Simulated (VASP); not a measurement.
# Lattice of PW across functionals and dispersion corrections, part 3 of 4

Which functional gives the lattice of PW as experiment finds it, and is a dearer one worth its cost? The start is a cell from a database of measured crystal structures.

VASP 6.6.1, plane waves and PAW; the level of theory is named at each step.

Still holding for the runs below: The k-mesh is coarse for a metal.

So far. Step 3 (Relaxation with PBEsol): It ends at 14.26 Å³/atom, -0.9 % from the start, with 0.00 GPa left. The conventional cell has a = 5.686, b = 3.230 and c = 6.210 Å. Step 4 (Relaxation with r2SCAN): It ends at 14.49 Å³/atom, +0.7 % from the start, with -0.04 GPa left. The conventional cell has a = 5.730, b = 3.268 and c = 6.187 Å.

**5. Relaxation with r2SCAN + rVV10**

This step: r2SCAN with rVV10; plane waves and PAW (P, W) (VASP 6.6.1).

LUSE_VDW switches on a nonlocal correlation term for dispersion.

Input file INCAR:

```
SYSTEM = PW
PREC = Accurate
ENCUT = 520
EDIFF = 1E-06
NELM = 100
ISMEAR = -1
SIGMA = 0.05
LREAL = .FALSE.
ALGO = Normal
METAGGA = R2SCAN
LUSE_VDW = .TRUE.
IVDW_NL = 2
BPARAM = 11.95
CPARAM = 0.0093
LASPH = .TRUE.
NBANDS = 30
LORBIT = 11
LWAVE = .FALSE.
LCHARG = .FALSE.
KPAR = 8
IBRION = 2
NSW = 60
ISIF = 3
EDIFFG = -0.01
```

Input file POSCAR:

```
PW
1.0
    5.7170000000      0.0000000000      0.0000000000
    0.0000000000      3.2380000000      0.0000000000
    0.0000000000      0.0000000000      6.2190000000
P W
4 4
Direct
    0.8000000000      0.7500000000      0.6200000000
    0.2000000000      0.2500000000      0.3800000000
    0.7000000000      0.2500000000      0.1200000000
    0.3000000000      0.7500000000      0.8800000000
    0.0000000000      0.7500000000      0.1750000000
    0.0000000000      0.2500000000      0.8250000000
    0.5000000000      0.2500000000      0.6750000000
    0.5000000000      0.7500000000      0.3250000000
```

Input file KPOINTS:

```
Automatic mesh
0
Gamma
4 6 3
0 0 0
```

PAW data sets: P and W (PBE family, release 64).

The run is started by

```bash
> mpirun -np 8 vasp_std
```

The log of the run:

```text
[banner, memory and clock lines left out]
running    8 mpi-ranks, on    1 nodes
[...]
[... a notice as in an earlier step ...]

|                                                                             |
|               ----> ADVICE to this user running VASP <----                  |
|                                                                             |
|     You have switched on vdW-DFT.                                           |
|     This routine was written and supplied by Jiri Klimes. We recommend      |
|     that you carefully read and cite the following publications:            |
|       J. Klimes, D.R. Bowler, A. Michelides                                 |
|          J. Phys.: Cond Matt. 22 022201 (2010)                              |
|       J. Klimes, D.R. Bowler, A. Michelides                                 |
|          Phys. Rev. B. 83, 195131 (2011)                                    |
|     and references therein.                                                 |
[...]
4 F= -.24275004E+03 E0= -.24272932E+03  d E =-.919388E+00
   5 F= -.24353775E+03 E0= -.24352440E+03  d E =-.787707E+00
   6 F= -.24364303E+03 E0= -.24362991E+03  d E =-.892985E+00
   7 F= -.24406064E+03 E0= -.24404907E+03  d E =-.417610E+00
   8 F= -.24408808E+03 E0= -.24407650E+03  d E =-.445056E+00
   9 F= -.24425414E+03 E0= -.24424228E+03  d E =-.166055E+00
  10 F= -.24426719E+03 E0= -.24425455E+03  d E =-.179111E+00
  11 F= -.24430111E+03 E0= -.24428840E+03  d E =-.339158E-01
  12 F= -.24431642E+03 E0= -.24430363E+03  d E =-.492254E-01
  13 F= -.24433542E+03 E0= -.24432268E+03  d E =-.190038E-01
  14 F= -.24433581E+03 E0= -.24432309E+03  d E =-.193882E-01
  15 F= -.24435061E+03 E0= -.24433833E+03  d E =-.148002E-01
  16 F= -.24435114E+03 E0= -.24433902E+03  d E =-.153369E-01
  17 F= -.24435242E+03 E0= -.24434021E+03  d E =-.127621E-02
  18 F= -.24435263E+03 E0= -.24434038E+03  d E =-.148674E-02
  19 F= -.24435278E+03 E0= -.24434051E+03  d E =-.149339E-03
  20 F= -.24435281E+03 E0= -.24434053E+03  d E =-.182768E-03
  21 F= -.24435289E+03 E0= -.24434061E+03  d E =-.743152E-04
 trial-energy change:   -0.000074  1 .order   -0.000065   -0.000147    0.000016
 step:   0.4269(harm=  0.4159)  dis= 0.00069  next Energy=  -244.352889 (dE=-0.749E-04)
 reached required accuracy - stopping structural energy minimisation
```

Elapsed: 28 min, on 8 MPI ranks of AMD EPYC 7R43, shared host; peak memory 3.7 GiB.

From OUTCAR (step 5):

```text
  Total        0.0143620      0.0011386      0.0390715      0.0000000      0.0000000      0.0000000
  in kB        0.1994897      0.0158158      0.5427075      0.0000000      0.0000000      0.0000000
  external PRESSURE =       0.2526710 kB  Pullay stress =       0.0000000 kB

 POSITION                                       TOTAL-FORCE (eV/Angst)
 -----------------------------------------------------------------------------------
      4.66326      2.44511      3.51055         0.000223     -0.000000      0.004172
      1.05484      0.81504      2.67694        -0.000223      0.000000     -0.004172
      3.91390      0.81504      0.41681        -0.000223      0.000000      0.004172
      1.80421      2.44511      5.77068         0.000223     -0.000000     -0.004172
      5.63842      2.44511      1.15769         0.000263     -0.000000     -0.001046
      0.07968      0.81504      5.02981        -0.000263      0.000000      0.001046
      2.93873      0.81504      4.25143        -0.000263      0.000000     -0.001046
      2.77937      2.44511      1.93606         0.000263     -0.000000      0.001046
 -----------------------------------------------------------------------------------
    total drift:                               -0.000000      0.000000     -0.000000

  FREE ENERGIE OF THE ION-ELECTRON SYSTEM (eV)
  ---------------------------------------------------
  free  energy   TOTEN  =      -244.3528879399 eV

  energy  without entropy=     -244.3283232599  energy(sigma->0) =     -244.34060560

[... 2 parts as in an earlier step ...]

[... 2 further parts left out ...]
[key lines of the parts left out:]
E-fermi :   9.3864
```

The steps of the relaxation:

```
step  energy less that of the first step (eV)  largest force (eV/Å)  pressure (GPa)  volume (Å³)
   1                                   0.0000                3.0645           18.05       115.12
   2                                   1.0705                1.0320          -30.50       144.25
   3                                  -0.9161                1.8486           -8.00       125.78
   4                                  -0.9194                1.9039           -6.80       125.14
   5                                  -1.7071                1.2552           -1.99       121.29
   6                                  -1.8124                1.8427            1.74       119.42
   7                                  -2.2300                1.0339           -1.13       118.62
   8                                  -2.2574                1.0490           -1.56       118.37
   9                                  -2.4235                0.4999           -0.30       116.80
  10                                  -2.4365                0.4072            0.38       116.23
  11                                  -2.4705                0.2747           -0.39       116.38
  12                                  -2.4858                0.1463           -1.30       116.57
  13                                  -2.5048                0.2041            1.16       115.32
  14                                  -2.5052                0.2246            1.54       115.13
  15                                  -2.5200                0.1372            0.18       115.44
  16                                  -2.5205                0.1261           -0.13       115.51
  17                                  -2.5218                0.0506           -0.01       115.41
  18                                  -2.5220                0.0277            0.07       115.35
  19                                  -2.5221                0.0189           -0.06       115.40
  20                                  -2.5222                0.0134           -0.16       115.43
  21                                  -2.5222                0.0042            0.03       115.35
```

```
conventional cell, symmetrised  before  after  change
                         a (Å)   5.717  5.718  +0.0 %
                         b (Å)   3.238  3.260  +0.7 %
                         c (Å)   6.219  6.187  -0.5 %
              volume (Å³/atom)   14.39  14.42  +0.2 %
```

The atoms that moved most (Å, as changes of fractional coordinates times the final cell):

```
atom      dx     dy      dz  length
  P4   0.089  0.000   0.326   0.338
  P1   0.089  0.000  -0.326   0.338
  P2  -0.089  0.000   0.326   0.338
  P3  -0.089  0.000  -0.326   0.338
  W5  -0.080  0.000   0.075   0.109
  W8  -0.080  0.000  -0.075   0.109
  W7   0.080  0.000   0.075   0.109
  W6   0.080  0.000  -0.075   0.109
```

Final coordinates:

```xyz
8
Lattice="5.7181 0.0000 0.0000 0.0000 3.2602 0.0000 0.0000 0.0000 6.1875" Properties=species:S:1:pos:R:3 pbc="T T T"
P     4.6633    2.4451    3.5106
P     1.0548    0.8150    2.6769
P     3.9139    0.8150    0.4168
P     1.8042    2.4451    5.7707
W    -0.0797    2.4451    1.1577
W     0.0797    0.8150    5.0298
W     2.9387    0.8150    4.2514
W     2.7794    2.4451    1.9361
```

It ends at 14.42 Å³/atom, +0.2 % from the start, with 0.03 GPa left. The conventional cell has a = 5.718, b = 3.260 and c = 6.187 Å. Against plain r2SCAN, the dispersion term moves a by -0.2 %, b by -0.3 % and c by +0.0 %.

**6. Relaxation with r2SCAN + D4**

This step: r2SCAN with D4; plane waves and PAW (P, W) (VASP 6.6.1).

A dispersion term adds the long-range attraction that semilocal functionals lack. D4 lets the coefficients depend on atomic charges too.

INCAR, as its differences from that of step 5:

```diff
@@ -10,6 +10,7 @@
 METAGGA = R2SCAN
-LUSE_VDW = .TRUE.
-IVDW_NL = 2
-BPARAM = 11.95
-CPARAM = 0.0093
+IVDW = 13
+VDW_S6 = 1
+VDW_S8 = 0.6018749
+VDW_A1 = 0.51559235
+VDW_A2 = 5.77342911
 LASPH = .TRUE.
```

POSCAR is that of step 5.

KPOINTS is that of step 5.

The run is started by

```bash
> mpirun -np 8 vasp_std
```

The log of the run:

```text
[... set-up lines as in an earlier step ...]
 entering main loop
       N       E                     dE             d eps       ncg     rms          rms(c)
[... 14 cycles as in an earlier step ...]
   1 F= -.24410766E+03 E0= -.24408829E+03  d E =-.244108E+03
[... from here on, the cycles between the ionic steps are left out ...]
   2 F= -.24325913E+03 E0= -.24324199E+03  d E =0.848533E+00
   3 F= -.24498076E+03 E0= -.24496036E+03  d E =-.873100E+00
   4 F= -.24581007E+03 E0= -.24579669E+03  d E =-.829310E+00
   5 F= -.24588100E+03 E0= -.24586759E+03  d E =-.900235E+00
   6 F= -.24638899E+03 E0= -.24637774E+03  d E =-.507997E+00
   7 F= -.24638929E+03 E0= -.24637808E+03  d E =-.508293E+00
   8 F= -.24649593E+03 E0= -.24648257E+03  d E =-.106637E+00
   9 F= -.24650076E+03 E0= -.24648806E+03  d E =-.111467E+00
  10 F= -.24651450E+03 E0= -.24650084E+03  d E =-.137427E-01
  11 F= -.24654111E+03 E0= -.24652802E+03  d E =-.403549E-01
  12 F= -.24657422E+03 E0= -.24656159E+03  d E =-.331037E-01
  13 F= -.24658428E+03 E0= -.24657158E+03  d E =-.431627E-01
  14 F= -.24660062E+03 E0= -.24658829E+03  d E =-.163411E-01
  15 F= -.24660079E+03 E0= -.24658853E+03  d E =-.165109E-01
  16 F= -.24659706E+03 E0= -.24658502E+03  d E =0.372630E-02
  17 F= -.24660248E+03 E0= -.24659029E+03  d E =-.169383E-02
  18 F= -.24660248E+03 E0= -.24659029E+03  d E =-.169248E-02
  19 F= -.24660297E+03 E0= -.24659076E+03  d E =-.489388E-03
  20 F= -.24660298E+03 E0= -.24659078E+03  d E =-.500620E-03
  21 F= -.24660308E+03 E0= -.24659089E+03  d E =-.104839E-03
 trial-energy change:   -0.000105  1 .order   -0.000114   -0.000182   -0.000046
 step:   1.1604(harm=  1.1604)  dis= 0.00153  next Energy=  -246.603101 (dE=-0.122E-03)
 reached required accuracy - stopping structural energy minimisation
```

The job ended after 14 min (8 MPI ranks; peak memory 2.1 GiB).

From OUTCAR (step 6):

```text
  Edisp (eV):   -1.71308

  Total      -0.02835     0.01014     0.04815    -0.00000     0.00000     0.00000
  in kB      -0.39553     0.14147     0.67189    -0.00000     0.00000     0.00000
  external pressure =        0.14 kB  Pullay stress =        0.00 kB

 POSITION                                       TOTAL-FORCE (eV/Angst)
 -----------------------------------------------------------------------------------
      4.65738      2.44081      3.50618        -0.002292      0.000000     -0.002544
      1.05126      0.81360      2.67439         0.002292     -0.000000      0.002544
      3.90558      0.81360      0.41590         0.002292     -0.000000     -0.002544
      1.80306      2.44081      5.76467        -0.002292      0.000000      0.002544
      5.62894      2.44081      1.15635         0.005745     -0.000000      0.000047
      0.07971      0.81360      5.02421        -0.005745      0.000000     -0.000047
      2.93403      0.81360      4.24663        -0.005745      0.000000      0.000047
      2.77461      2.44081      1.93393         0.005745     -0.000000     -0.000047
 -----------------------------------------------------------------------------------
    total drift:                               -0.000000     -0.000000      0.000000

  FREE ENERGIE OF THE ION-ELECTRON SYSTEM (eV)
  ---------------------------------------------------
  free  energy   TOTEN  =      -246.6030838807 eV

  energy  without entropy=     -246.5786955347  energy(sigma->0) =     -246.59088971

[... 2 parts as in an earlier step ...]

[... 2 further parts left out ...]
[key lines of the parts left out:]
E-fermi :   9.4465
```

It ends at 14.35 Å³/atom, -0.3 % from the start, with 0.01 GPa left. The conventional cell has a = 5.709, b = 3.254 and c = 6.181 Å. Against plain r2SCAN, the dispersion term moves a by -0.4 %, b by -0.4 % and c by -0.1 %.

**7. Relaxation with BLYP + D3(BJ)**

This step: BLYP with D3(BJ); plane waves and PAW (P, W) (VASP 6.6.1).

BLYP comes from molecular chemistry and underbinds dense solids. D3 with Becke-Johnson damping keeps a finite attraction at short range.

Input file INCAR:

```
SYSTEM = PW
PREC = Accurate
ENCUT = 520
EDIFF = 1E-06
NELM = 100
ISMEAR = -1
SIGMA = 0.05
LREAL = .FALSE.
ALGO = Normal
GGA = B5
ALDAX = 1
AGGAX = 1
AGGAC = 1
ALDAC = 0
IVDW = 12
VDW_S6 = 1
VDW_S8 = 2.6996
VDW_A1 = 0.4298
VDW_A2 = 4.2359
NBANDS = 30
LASPH = .TRUE.
LORBIT = 11
LWAVE = .FALSE.
LCHARG = .FALSE.
KPAR = 8
IBRION = 2
NSW = 60
ISIF = 3
EDIFFG = -0.01
```

POSCAR is that of step 6.

KPOINTS is that of step 6.

The run is started by

```bash
> mpirun -np 8 vasp_std
```

The log of the run:

```text
[banner, memory and clock lines left out]
running    8 mpi-ranks, on    1 nodes
[...]
[... a notice as in an earlier step ...]

 [... a notice as in an earlier step ...]

 LDA part: xc-table for (Slater(with rela. corr.)+VWN5), standard interpolation
 POSCAR, INCAR and KPOINTS ok, starting setup
[...]
entering main loop
       N       E                     dE             d eps       ncg     rms          rms(c)
DAV:   1     0.190263573685E+03    0.19026E+03   -0.19512E+04  1440   0.132E+03
DAV:   2    -0.493887592173E+02   -0.23965E+03   -0.23039E+03  1770   0.306E+02
DAV:   3    -0.660503598855E+02   -0.16662E+02   -0.16080E+02  2024   0.675E+01
DAV:   4    -0.665367405483E+02   -0.48638E+00   -0.47343E+00  1924   0.119E+01
[...]
DAV:  12    -0.630211359446E+02   -0.26070E-04   -0.49637E-05  1782   0.376E-02    0.179E-02
DAV:  13    -0.630211359578E+02   -0.13159E-07   -0.17632E-05  1730   0.200E-02    0.485E-03
DAV:  14    -0.630211355623E+02    0.39550E-06   -0.13418E-06  1142   0.715E-03
[...]
4 F= -.75670312E+02 E0= -.75647686E+02  d E =-.962054E+00
   5 F= -.76502986E+02 E0= -.76489555E+02  d E =-.832674E+00
   6 F= -.76662284E+02 E0= -.76649006E+02  d E =-.991972E+00
   7 F= -.77042013E+02 E0= -.77029029E+02  d E =-.379730E+00
   8 F= -.77046872E+02 E0= -.77033865E+02  d E =-.384588E+00
   9 F= -.77218182E+02 E0= -.77205295E+02  d E =-.171311E+00
  10 F= -.77228483E+02 E0= -.77215000E+02  d E =-.181612E+00
  11 F= -.77252606E+02 E0= -.77239137E+02  d E =-.241230E-01
  12 F= -.77252631E+02 E0= -.77239161E+02  d E =-.241474E-01
  13 F= -.77272604E+02 E0= -.77259348E+02  d E =-.199736E-01
  14 F= -.77273986E+02 E0= -.77260834E+02  d E =-.213548E-01
  15 F= -.77284127E+02 E0= -.77271228E+02  d E =-.101418E-01
  16 F= -.77290218E+02 E0= -.77277159E+02  d E =-.162320E-01
  17 F= -.77289947E+02 E0= -.77276712E+02  d E =0.270509E-03
  18 F= -.77290913E+02 E0= -.77277769E+02  d E =-.695064E-03
  19 F= -.77291214E+02 E0= -.77277919E+02  d E =-.301176E-03
  20 F= -.77291216E+02 E0= -.77277907E+02  d E =-.303798E-03
  21 F= -.77291284E+02 E0= -.77277967E+02  d E =-.672934E-04
 trial-energy change:   -0.000067  1 .order   -0.000068   -0.000112   -0.000023
 step:   0.9908(harm=  0.9908)  dis= 0.00097  next Energy=   -77.291287 (dE=-0.708E-04)
 reached required accuracy - stopping structural energy minimisation
```

It took 8.9 min on 8 MPI ranks; peak memory 2.3 GiB; 64 min of CPU time.

OUTCAR, selected parts (step 7):

```text
 Edisp (eV)  -11.58600

 Edisp (eV)  -11.58247

  Total      -0.06491    -0.01912    -0.02508    -0.00000     0.00000     0.00000
  in kB      -0.89742    -0.26431    -0.34673    -0.00000     0.00000     0.00000
  external pressure =       -0.50 kB  Pullay stress =        0.00 kB

 POSITION                                       TOTAL-FORCE (eV/Angst)
 -----------------------------------------------------------------------------------
      4.67744      2.44959      3.50326         0.001540     -0.000000     -0.000747
      1.07420      0.81653      2.66590        -0.001540      0.000000      0.000747
      3.95001      0.81653      0.41868        -0.001540      0.000000     -0.000747
      1.80162      2.44959      5.75048         0.001540     -0.000000      0.000747
      5.66675      2.44959      1.15972         0.004446     -0.000000     -0.004259
      0.08488      0.81653      5.00944        -0.004446      0.000000      0.004259
      2.96070      0.81653      4.24430        -0.004446      0.000000     -0.004259
      2.79093      2.44959      1.92486         0.004446     -0.000000      0.004259
 -----------------------------------------------------------------------------------
    total drift:                                0.000000     -0.000000      0.000000

  FREE ENERGIE OF THE ION-ELECTRON SYSTEM (eV)
  ---------------------------------------------------
  free  energy   TOTEN  =       -77.2912837132 eV

  energy  without entropy=      -77.2646511943  energy(sigma->0) =      -77.27796745

[... 2 parts as in an earlier step ...]

[... 2 further parts left out ...]
[key lines of the parts left out:]
E-fermi :   9.9156
```

It ends at 14.49 Å³/atom, +0.7 % from the start, with -0.05 GPa left. The conventional cell has a = 5.752, b = 3.266 and c = 6.169 Å.

(Continued in part 4 of 4.)

[Lines on the potential files, build, host, timing and source positions are cut from VASP's logs without a mark.]

[Logs are printed without paths, hosts, clocks, repeated set-up lines and the standing remarks that a program may print on its own settings, such as how far it seeks lower states.]

[Hosts, paths, dates, database ids (printed as entryN), source tags and the programs' standing remarks are cut or masked in the printed files.]

[A measured line is paired with the nearest computed mode of its activity, which favours agreement.]

[In band tables of VASP the shares of atoms and orbitals are scaled to a sum of 1 inside the atoms' spheres.]
